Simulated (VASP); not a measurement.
Set up this calculation in VASP 6.6.1, as the native input.

| Item | Value |
| --- | --- |
| Task | relaxation of cell and atoms |
| Functional | PBE |
| Dispersion | D3(BJ) |
| Potentials or basis | VASP PAW PBE potentials, release 64 (Co, Ge_d) |
| Cutoff | 600 eV |
| k mesh | 8 × 8 × 8 |
| Occupations | methfessel-paxton, width 0.1 eV |
| Spin | no spin polarisation |
| Further INCAR settings | ALGO = Normal; EDIFF = 1e-06; IBRION = 2; EDIFFG = -0.01; NSW = 90; ISIF = 3 |

The structure of CoGe lies in POSCAR:

```
CoGe
1.0
    4.5794746600      0.0000000000      0.0000000000
    0.0000000000      4.5794746600      0.0000000000
    0.0000000000      0.0000000000      4.5794746600
Co Ge
4 4
Direct
    0.1368306200      0.1368306200      0.1368306200
    0.3631693800      0.8631693800      0.6368306200
    0.6368306200      0.3631693800      0.8631693800
    0.8631693800      0.6368306200      0.3631693800
    0.8398082100      0.8398082100      0.8398082100
    0.6601917900      0.1601917900      0.3398082100
    0.3398082100      0.6601917900      0.1601917900
    0.1601917900      0.3398082100      0.6601917900
```

The cell is a database's computed one.

The input as run:

INCAR

```
ALGO     = Normal         # electronic algorithm
EDIFF    = 1E-6           # SCF threshold, eV
EDIFFG   = -0.01          # ionic threshold
ENCUT    = 600            # plane-wave cutoff, eV
GGA      = PE             # functional
IBRION   = 2              # ionic algorithm
ISIF     = 3              # what is computed and relaxed
ISMEAR   = 1              # smearing method
IVDW     = 12             # dispersion correction
KPAR     = 4            
LASPH    = T              # aspherical terms in the spheres
LCHARG   = F              # write CHGCAR
LREAL    = F              # projectors in reciprocal space
LWAVE    = F              # write WAVECAR
NELM     = 80             # most SCF steps
NSW      = 90             # ionic steps
PREC     = Accurate       # precision mode
SIGMA    = 0.1            # smearing width, eV
```

KPOINTS

```
k-points
0
Gamma
  8 8 8
```

Potentials or basis: VASP PAW PBE potentials, release 64 (Co, Ge_d).

Command:

```bash
$ cat potpaw_PBE.64/Co/POTCAR potpaw_PBE.64/Ge_d/POTCAR > POTCAR
$ mpirun -np 4 vasp_std > vasp.out
```

Results of the run:

| Item | Value |
| --- | --- |
| Relaxed volume | 12.00 Å³/atom |
| Relaxed cell | a = 4.579 Å, b = 4.579 Å, c = 4.579 Å, α = 90.00°, β = 90.00°, γ = 90.00° |
| Space group after relaxing (to 0.05 Å) | P2_13 (No. 198) |
| Energy gained by relaxing | 0.6 meV/atom |
| Ionic steps | 15 |
| Pressure after relaxing | 0.1 GPa |
| Largest force after relaxing | 0.005 eV/Å |
| Band gap on the k mesh | none (metal or under the smearing width) |
| Dispersion energy per atom | -0.463 eV |

Caveat: pairwise dispersion overbinds metals, which lowers pressure and volume.

Run time: 5.8 min on 4 MPI ranks on AMD EPYC 9R45 96-Core Processor (Zen 5), with other jobs on the host, peak memory 0.4 GiB a rank.
